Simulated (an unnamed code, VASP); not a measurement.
# CdSe: VASP beside the unnamed code

Wanted: the spread between two codes on one cell, functional and k mesh.

Calculated with the unnamed code; plane waves, with VASP 6.6.1 beside it; single point at r2SCAN.

### 1. Starting point

The structure is triclinic, space group P1 (No. 1). Conventional cell: a = 4.342 Å, b = 4.342 Å, c = 4.342 Å, α = 60.00°, β = 60.00°, γ = 60.00°. Cd has 4 Se at 2.60 to 2.75 Å nearest. Se has 4 Cd at 2.60 to 2.75 Å nearest. Farther neighbours and most contacts between anions are not listed.

### 2. The unnamed code: single point, r2SCAN

The unnamed code runs on its default PAW (the set named soft_2) files.

With cell and atoms fixed, the geometry can't cause a difference; cores, projectors, grids and the points listed under the comparison can.

input.yaml

```yaml
crystal:
  lattice:
    - [0.0, 3.0702711986, 3.0702711986]
    - [3.0702711986, 0.0, 3.0702711986]
    - [3.0702711986, 3.0702711986, 0.0]
  atoms:
    - { symbol: Cd, position: [-0.00774, 0.010439, 0.003535] }
    - { symbol: Se, position: [0.766613, 0.75053, 0.736215] }
hamiltonian:
  xc: r2scan
  pseudopotentials: { kind: paw }
kpoints:
  mp_grid: { grid: [8, 8, 8] }
scf:
  occupations: { method: fermi_dirac, width: 0.5 }
  n_extra_bands: 4
output:
  forces: true
  stress: true
  eigenvalues: true
```

Run with:

```
$ dft run input.yaml --threads 2 --pin off --max-ram 4608MiB --backend cpu --events-out ev --progress --plain --runs-dir out
```

Numbers of over 12 decimals in the logs are rounded to 6 here.

Log:

```text
scf.n_extra_bands = 4 over 18 filled bands (N_el = 36.0): the run solves 22 bands
Engine: dft, x86_64-unknown-linux-gnu
Pseudopotentials: kind: paw
Pseudopotential: Cd, paw, valence charge 20, recommended cutoff 500 eV (meta_gga), Cd.paw
Pseudopotential: Se, paw, valence charge 16, recommended cutoff 500 eV (meta_gga), Se.paw
Functional definition: r2SCAN
  parameter k0 = 0.174
  parameter k1 = 0.065
  parameter a1 = 4.9479
  exchange = r2scan_x(k0 = k0, k1 = k1, a1 = a1)
  correlation = r2scan_c
Crystal: 2 atoms, lattice volume = 57.884 Å³
Basis set: ecut = 500 eV, 1459 PW (Γ), exchange–correlation on 128×128×128 points (64 copies of the dense FFT grid, shifted against one another)
Bands: 22, of which v1, the nominal top of the filled ones, is band 18 counted from 1 (17 counted from 0)
Symmetry: 1 space group operations
Space group: P1 (ITA 1), of the structure as read, at distance tolerance 3.9e-5 Å
k-points: 260 of 512 (time reversal used)
Non-local potential: Cd, projectors of the file, l = 0: 3, l = 1: 2, l = 2: 2, l = 3: 1
Non-local potential: Se, projectors of the file, l = 0: 2, l = 1: 2, l = 2: 3, l = 3: 1
PAW form: soft (Blöchl's): semilocal exchange-correlation on the pseudo side does not see the compensation charge
PAW frozen core: Cd, regenerated for the run's functional (the file was generated under x = pbe(κ = 0.804, μ = 0.219515), c = pbe(β = 0.066725))
PAW frozen core: Se, regenerated for the run's functional (the file was generated under x = pbe(κ = 0.804, μ = 0.219515), c = pbe(β = 0.066725))
PAW one-centre angular grid: Cd, 590 points (default); XC on 160 Gauss nodes
PAW one-centre angular grid: Se, 590 points (default); XC on 160 Gauss nodes
Initial density: superposition of atomic densities (neutral atoms: chi_scale 0, normalization atom), corrected by the library's trained network
Initial wavefunctions: pseudopotential atomic-orbital guess
Functional: x = r2scan, c = r2scan; τ floored in thin density (d = 2e-4 eV/Å³)
SCF iter   1: F=—  HF=-13747.844273 eV  |F-HF|=—  |Δ(HF+E_count)|=         —  Δρ=4.77e-3  dr2=7.18e-3  dr2_τ=1.43e-2  ethr=1.77e-3  ⟨swp⟩=5.0  Hψ=22771  notcnv=0
preconditioner: auto → none  [metal: Δε(μ)=0.881 eV  Ē_g=12.734 eV  σ=0.500 eV  W_gap=0.41  n_scr=14 (ndim 8)  ℏωp=20.7 eV  f_vac=0.213  D(μ)=0.13/eV (n_scr^D=0)  sad-step TF]
SCF iter   2: F=—  HF=-13747.851804 eV  |F-HF|=—  |Δ(HF+E_count)|=   7.53e-3  Δρ=2.87e-3  dr2=2.51e-3  dr2_τ=4.40e-4  ethr=1.99e-5  ⟨swp⟩=2.0  Hψ=11546  notcnv=0
SCF iter   3: F=—  HF=-13747.852867 eV  |F-HF|=—  |Δ(HF+E_count)|=   1.06e-3  Δρ=6.78e-4  dr2=1.83e-4  dr2_τ=2.13e-5  ethr=6.96e-6  ⟨swp⟩=2.6  Hψ=9432  notcnv=0
SCF iter   4: F=—  HF=-13747.852961 eV  |F-HF|=—  |Δ(HF+E_count)|=   9.40e-5  Δρ=2.81e-4  dr2=4.65e-5  dr2_τ=2.19e-6  ethr=5.07e-7  ⟨swp⟩=2.0  Hψ=9672  notcnv=0
SCF iter   5: F=—  HF=-13747.852939 eV  |F-HF|=—  |Δ(HF+E_count)|=   2.18e-5  Δρ=6.34e-5  dr2=1.03e-6  dr2_τ=1.81e-7  ethr=1.29e-7  ⟨swp⟩=3.0  Hψ=12103  notcnv=0
SCF iter   6: F=-13747.852941 eV  HF=-13747.852941 eV  |F-HF|=9.68e-10  |Δ(HF+E_count)|=   2.11e-6  Δρ=7.47e-6  dr2=2.72e-8  dr2_τ=5.56e-9  ethr=2.78e-10  ⟨swp⟩=4.0  Hψ=30351  notcnv=0
SCF 1 converged in 6 iterations: F = -13747.852941 eV  dr2 = 2.72e-8
  greatest PAW one-centre occupation: 1.001 electrons in one spin orbital (limit 2), on the Cd atom at site 0 (counted from 0), in its partial waves of l = 1
SCF converged after 6 iterations
Free energy (F): -13747.852941 eV
Harris-Foulkes:  -13747.852941 eV  (|F-HF|=9.68e-10)
Internal energy: -13747.691918 eV  (E = F + TS)
E sigma→0 (E₀):  -13747.772430 eV
Entropy (-TS):   -0.161023 eV (-80.512 meV/atom)
Fermi energy:    8.122170 eV
--- Per-component energies (eV) ---
  E_band       = -940.570869
  E_kinetic    = 624.145071
  E_local      = -6447.890036  (includes V_loc(G=0)·N_el)
  E_nonlocal   = -560.716684
  E_hartree    = 3063.747321
  E_xc         = -266.520647
  E_vxc        = -351.531986  (∫ρ·V_xc dr)
  E_paw        = -6031.332047  (= ΣΔE_a)
  E_vpaw       = -354.613892  (= ΣTr[D̂ρ^β])
  E_aug_tail   = -0.000201  (compensation charges beyond the density's cutoff)
  E_vtau       = 22.546266  (kinetic-family band-sum trace: ∫τ·v_τ [+ j·A + Jᵃ·Aᵃ] dr)
  E_ewald      = -4126.795154
  E_core_change = -2.329541  (= ΣΔE_core)
  E_smearing   = -0.161023  (= −TS)
  E_closure    = 0.000000  (closes the sum)
  Σ components = -13747.852941   (vs F -13747.852941, Δ=0.00e0)
--- Forces (eV/Å), atoms counted from 1 ---
  atom   1  Cd    -0.35764651     0.03813989     0.17249309
  atom   2  Se     0.35749603    -0.03811324    -0.17241775
  max |Σ_I F_I| component: 1.50e-4 eV/Å
--- Stress (GPa, compression-positive) ---
        0.258919       0.660367       0.189740
        0.660367       0.405720      -1.345276
        0.189740      -1.345276       0.371146
  P = ⅓ Tr σ = 0.3453 GPa (3.453 kbar)
--- Band table (eV; the first three rows and the last of 260) ---
  k-point 0: bands = [... 14 lower, -0.9793, 6.7015, 6.7530, 6.7958, 7.8030, 13.2299, 13.2577, 13.3110]
  k-point 1: bands = [... 14 lower, -0.9811, 5.6031, 6.6097, 6.6797, 8.7285, 13.0265, 13.4227, 13.5085]
  k-point 2: bands = [... 14 lower, -0.9785, 4.1277, 6.3049, 6.4270, 9.5232, 13.1559, 13.6797, 13.9120]
  k-point 259: bands = [... 14 lower, -0.6890, 2.5410, 5.9256, 6.1682, 9.5871, 13.4655, 13.9320, 14.4717]
```

Elapsed: 31 s, on 2 threads of Intel Xeon at 2.80GHz (Skylake/Cascade Lake), shared host; peak memory 0.8 GiB.

The run ends at a pressure of 0.35 GPa, with forces up to 0.40 eV/Å.

### 3. VASP: single point, r2SCAN

The same cell, functional, mesh and smearing now go to VASP, with its own data sets and cutoff.

Lines of VASP's logs that name or quote its potential files are left out.

INCAR

```
SYSTEM = CdSe
PREC = Accurate
ENCUT = 400
EDIFF = 1E-06
NELM = 100
ISMEAR = -1
SIGMA = 0.5
LREAL = .FALSE.
ALGO = Normal
METAGGA = R2SCAN
LASPH = .TRUE.
NBANDS = 15
LORBIT = 11
LWAVE = .FALSE.
LCHARG = .FALSE.
KPAR = 2
ISIF = 2
```

POSCAR

```
CdSe
1.0
    0.0000000000      3.0702711986      3.0702711986
    3.0702711986      0.0000000000      3.0702711986
    3.0702711986      3.0702711986      0.0000000000
Cd Se
1 1
Direct
   -0.0077400000      0.0104390000      0.0035350000
    0.7666130000      0.7505300000      0.7362150000
```

KPOINTS

```
Automatic mesh
0
Gamma
8 8 8
0 0 0
```

PAW data sets: Cd and Se (PBE family, release 64).

Run with:

```
$ mpirun -np 2 vasp_std
```

Log:

```text
[banner, memory and clock lines left out]
running    2 mpi-ranks, on    1 nodes
 distrk:  each k-point on    1 cores,    2 groups
 distr:  one band on    1 cores,    1 groups

 POSCAR found type information on POSCAR CdSe
 POSCAR found :  2 types and       2 ions
|                                                                             |
|               ----> ADVICE to this user running VASP <----                  |
|                                                                             |
|     You enforced a specific xc type in the INCAR file but a different       |
|     [... a line on the potential file left out ...]
|     I HOPE YOU KNOW WHAT YOU ARE DOING!                                     |
|                                                                             |

 LDA part: xc-table for (None), standard interpolation
 POSCAR, INCAR and KPOINTS ok, starting setup
 FFT: planning ... GRIDC
 FFT: planning ... GRID_SOFT
 FFT: planning ... GRID
 WAVECAR not read
 entering main loop
       N       E                     dE             d eps       ncg     rms          rms(c)
DAV:   1     0.585665885382E+02    0.58567E+02   -0.77843E+03  8056   0.883E+02
DAV:   2    -0.373584811535E+02   -0.95925E+02   -0.91540E+02  9319   0.242E+02
DAV:   3    -0.408131866970E+02   -0.34547E+01   -0.34479E+01  9095   0.487E+01
DAV:   4    -0.408262702769E+02   -0.13084E-01   -0.13083E-01 10075   0.297E+00
DAV:   5    -0.408263559450E+02   -0.85668E-04   -0.85667E-04  9417   0.212E-01    0.566E+00
DAV:   6    -0.359503887027E+02    0.48760E+01   -0.31586E+00  7905   0.250E+01    0.737E+00
DAV:   7    -0.359156249161E+02    0.34764E-01   -0.21545E-01  9123   0.493E+00    0.435E+00
DAV:   8    -0.359255733116E+02   -0.99484E-02   -0.76437E-02  8941   0.300E+00    0.820E-01
DAV:   9    -0.359297558515E+02   -0.41825E-02   -0.72704E-03 10222   0.694E-01    0.233E-01
DAV:  10    -0.359297362625E+02    0.19589E-04   -0.24134E-03  9102   0.503E-01    0.124E-01
DAV:  11    -0.359296894784E+02    0.46784E-04   -0.12578E-04  9655   0.165E-01    0.628E-02
DAV:  12    -0.359296796429E+02    0.98355E-05   -0.14144E-04  8752   0.146E-01    0.142E-02
DAV:  13    -0.359296782986E+02    0.13443E-05   -0.44178E-06  9410   0.301E-02    0.275E-03
DAV:  14    -0.359296779592E+02    0.33931E-06   -0.50667E-07  4670   0.786E-03
   1 F= -.35929678E+02 E0= -.35848962E+02  d E =-.161432E+00
```

OUTCAR, selected parts (step 3):

```text
ion  position               nearest neighbor table
   1  0.992  0.010  0.004-   2 2.60   2 2.63   2 2.67   2 2.75
   2  0.767  0.751  0.736-   1 2.60   1 2.63   1 2.67   1 2.75

  LATTYP: Found a face centered cubic cell.
 ALAT       =     6.1405423972

 Subroutine GETGRP returns: Found  1 space group operations
 (whereof  1 operations were pure point group operations)

The static configuration has the point symmetry C_1 .

 Found    260 irreducible k-points:

   k-points           NKPTS =    260   k-points in BZ     NKDIM =    260   number of bands    NBANDS=     15

   dimension x,y,z NGX =    28 NGY =   28 NGZ =   28
   dimension x,y,z NGXF=    56 NGYF=   56 NGZF=   56

   ENCUT  =  400.0 eV  29.40 Ry    5.42 a.u.   7.08  7.08  7.08*2*pi/ulx,y,z

   NELECT =      18.0000    total number of electrons

 k-points in reciprocal lattice and weights: Automatic mesh
   0.00000000  0.00000000  0.00000000       0.002
   0.12500000  0.00000000  0.00000000       0.004
   0.00000000  0.12500000  0.00000000       0.004
   0.00000000  0.00000000  0.12500000       0.004
   0.12500000  0.12500000  0.12500000       0.004
   0.25000000  0.00000000  0.00000000       0.004
   0.00000000  0.25000000  0.00000000       0.004
   0.00000000  0.00000000  0.25000000       0.004
   0.25000000  0.25000000  0.25000000       0.004
[...]
0.25000000 -0.25000000  0.50000000       0.004
   0.50000000  0.25000000 -0.25000000       0.004

 average (electrostatic) potential at core
       1 -45.7188       2 -61.0642

 E-fermi :   1.7641

 k-point     1 :       0.0000    0.0000    0.0000
  band No.  band energies     occupation
    ...
      6      -7.2891      2.00000
      7       0.3477      1.88884
      8       0.3999      1.87737
      9       0.4439      1.86685
     10       1.4390      1.31412
     11       6.8589      0.00008
     12       6.8879      0.00007
     13       6.9424      0.00006
     14      10.5959      0.00000
     15      11.9789      0.00000

 k-point     2 :       0.1250    0.0000    0.0000
  band No.  band energies     occupation
    ...
      5      -7.2898      2.00000
      6      -7.2879      2.00000
      7      -0.6311      1.98352
      8       0.2363      1.91005
      9       0.2996      1.89853
     10       2.3239      0.49218
     11       6.5884      0.00013
     12       7.0507      0.00005
     13       7.1341      0.00004
     14      11.2285      0.00000
    ...

 k-point     3 :       0.0000    0.1250    0.0000
  band No.  band energies     occupation
    ...
      5      -7.2909      2.00000
      6      -7.2900      2.00000
      7      -0.7323      1.98652
      8       0.2389      1.90961
      9       0.3320      1.89210
     10       2.3652      0.46220
     11       6.6377      0.00012
     12       7.0406      0.00005
     13       7.1651      0.00004
     14      11.1585      0.00000
    ...

  Total        0.0427186      0.0967595      0.0842262      0.2467751     -0.5033030      0.0720361
  in kB        1.1824078      2.6782070      2.3312968      6.8304877    -13.9309226      1.9938860
  external PRESSURE =       2.0639705 kB  Pullay stress =       0.0000000 kB

  energy-cutoff  :      400.00
  volume of cell :       57.88
      direct lattice vectors                 reciprocal lattice vectors
     0.000000000  3.070271199  3.070271199    -0.162852063  0.162852063  0.162852063
     3.070271199  0.000000000  3.070271199     0.162852063 -0.162852063  0.162852063
     3.070271199  3.070271199  0.000000000     0.162852063  0.162852063 -0.162852063

 POSITION                                       TOTAL-FORCE (eV/Angst)
 -----------------------------------------------------------------------------------
      0.04290      3.05736      3.07856        -0.366764      0.039297      0.176415
      4.56471      4.61409      4.65804         0.366764     -0.039297     -0.176415
 -----------------------------------------------------------------------------------
    total drift:                               -0.000251      0.000725     -0.002480

  FREE ENERGIE OF THE ION-ELECTRON SYSTEM (eV)
  ---------------------------------------------------
  free  energy   TOTEN  =       -35.9296779592 eV

  energy  without entropy=      -35.7682463018  energy(sigma->0) =      -35.84896213

 total charge
# of ion       s       p       d       tot
------------------------------------------
    1        0.426   0.292   9.566  10.283
    2        1.443   2.432   0.021   3.896
--------------------------------------------------
tot          1.869   2.724   9.586  14.179

[... 3 further parts left out ...]
```

The run ends at a pressure of 0.21 GPa, with forces up to 0.41 eV/Å.

### 4. Side by side

Known differences besides the potentials themselves: VASP keeps PBE cores, the unnamed code makes them for the functional; the data sets hold 36 valence electrons in the unnamed code (default PAW (the set named soft_2) files) and 18 in VASP; the cutoff is 500 eV in the unnamed code and 400 eV in VASP. Total energies have different zeros and are not compared.

Compared:

| quantity | unnamed code | VASP | difference |
| --- | --- | --- | --- |
| pressure (GPa) | 0.35 | 0.21 | +0.14 |

Forces (eV/Å; atoms numbered as in POSCAR):

| atom | unnamed code x, y, z | VASP x, y, z |
| --- | --- | --- |
| Cd1 | -0.358, 0.038, 0.172 | -0.367, 0.039, 0.176 |
| Se2 | 0.357, -0.038, -0.172 | 0.367, -0.039, -0.176 |

The forces differ by 5.8 meV/Å r.m.s., which is 2.5 % of the r.m.s. force of 0.24 eV/Å (both taken over all components). The unnamed code's pressure holds a Pulay correction of 0.04 GPa; VASP's holds none.

### 5. What came out

```yaml
r_m_s_force_difference_single_point_r2scan: 2.5 % of the r.m.s. force
```

In words: The r.m.s. force difference is 2.5 % of the r.m.s. force (single point, r2SCAN), within the 3 % picked in this series as the mark of a large difference. Such differences can come from data sets, numerical settings and the points named under the comparisons, not from the functional's error against experiment.

[Lines on the potential files, build, host, timing and source positions are cut from VASP's logs without a mark.]

[Logs are printed without paths, hosts, clocks, repeated set-up lines and the standing remarks that a program may print on its own settings, such as how far it seeks lower states.]

[Hosts, paths, dates, database ids (printed as entryN), source tags and the programs' standing remarks are cut or masked in the printed files.]
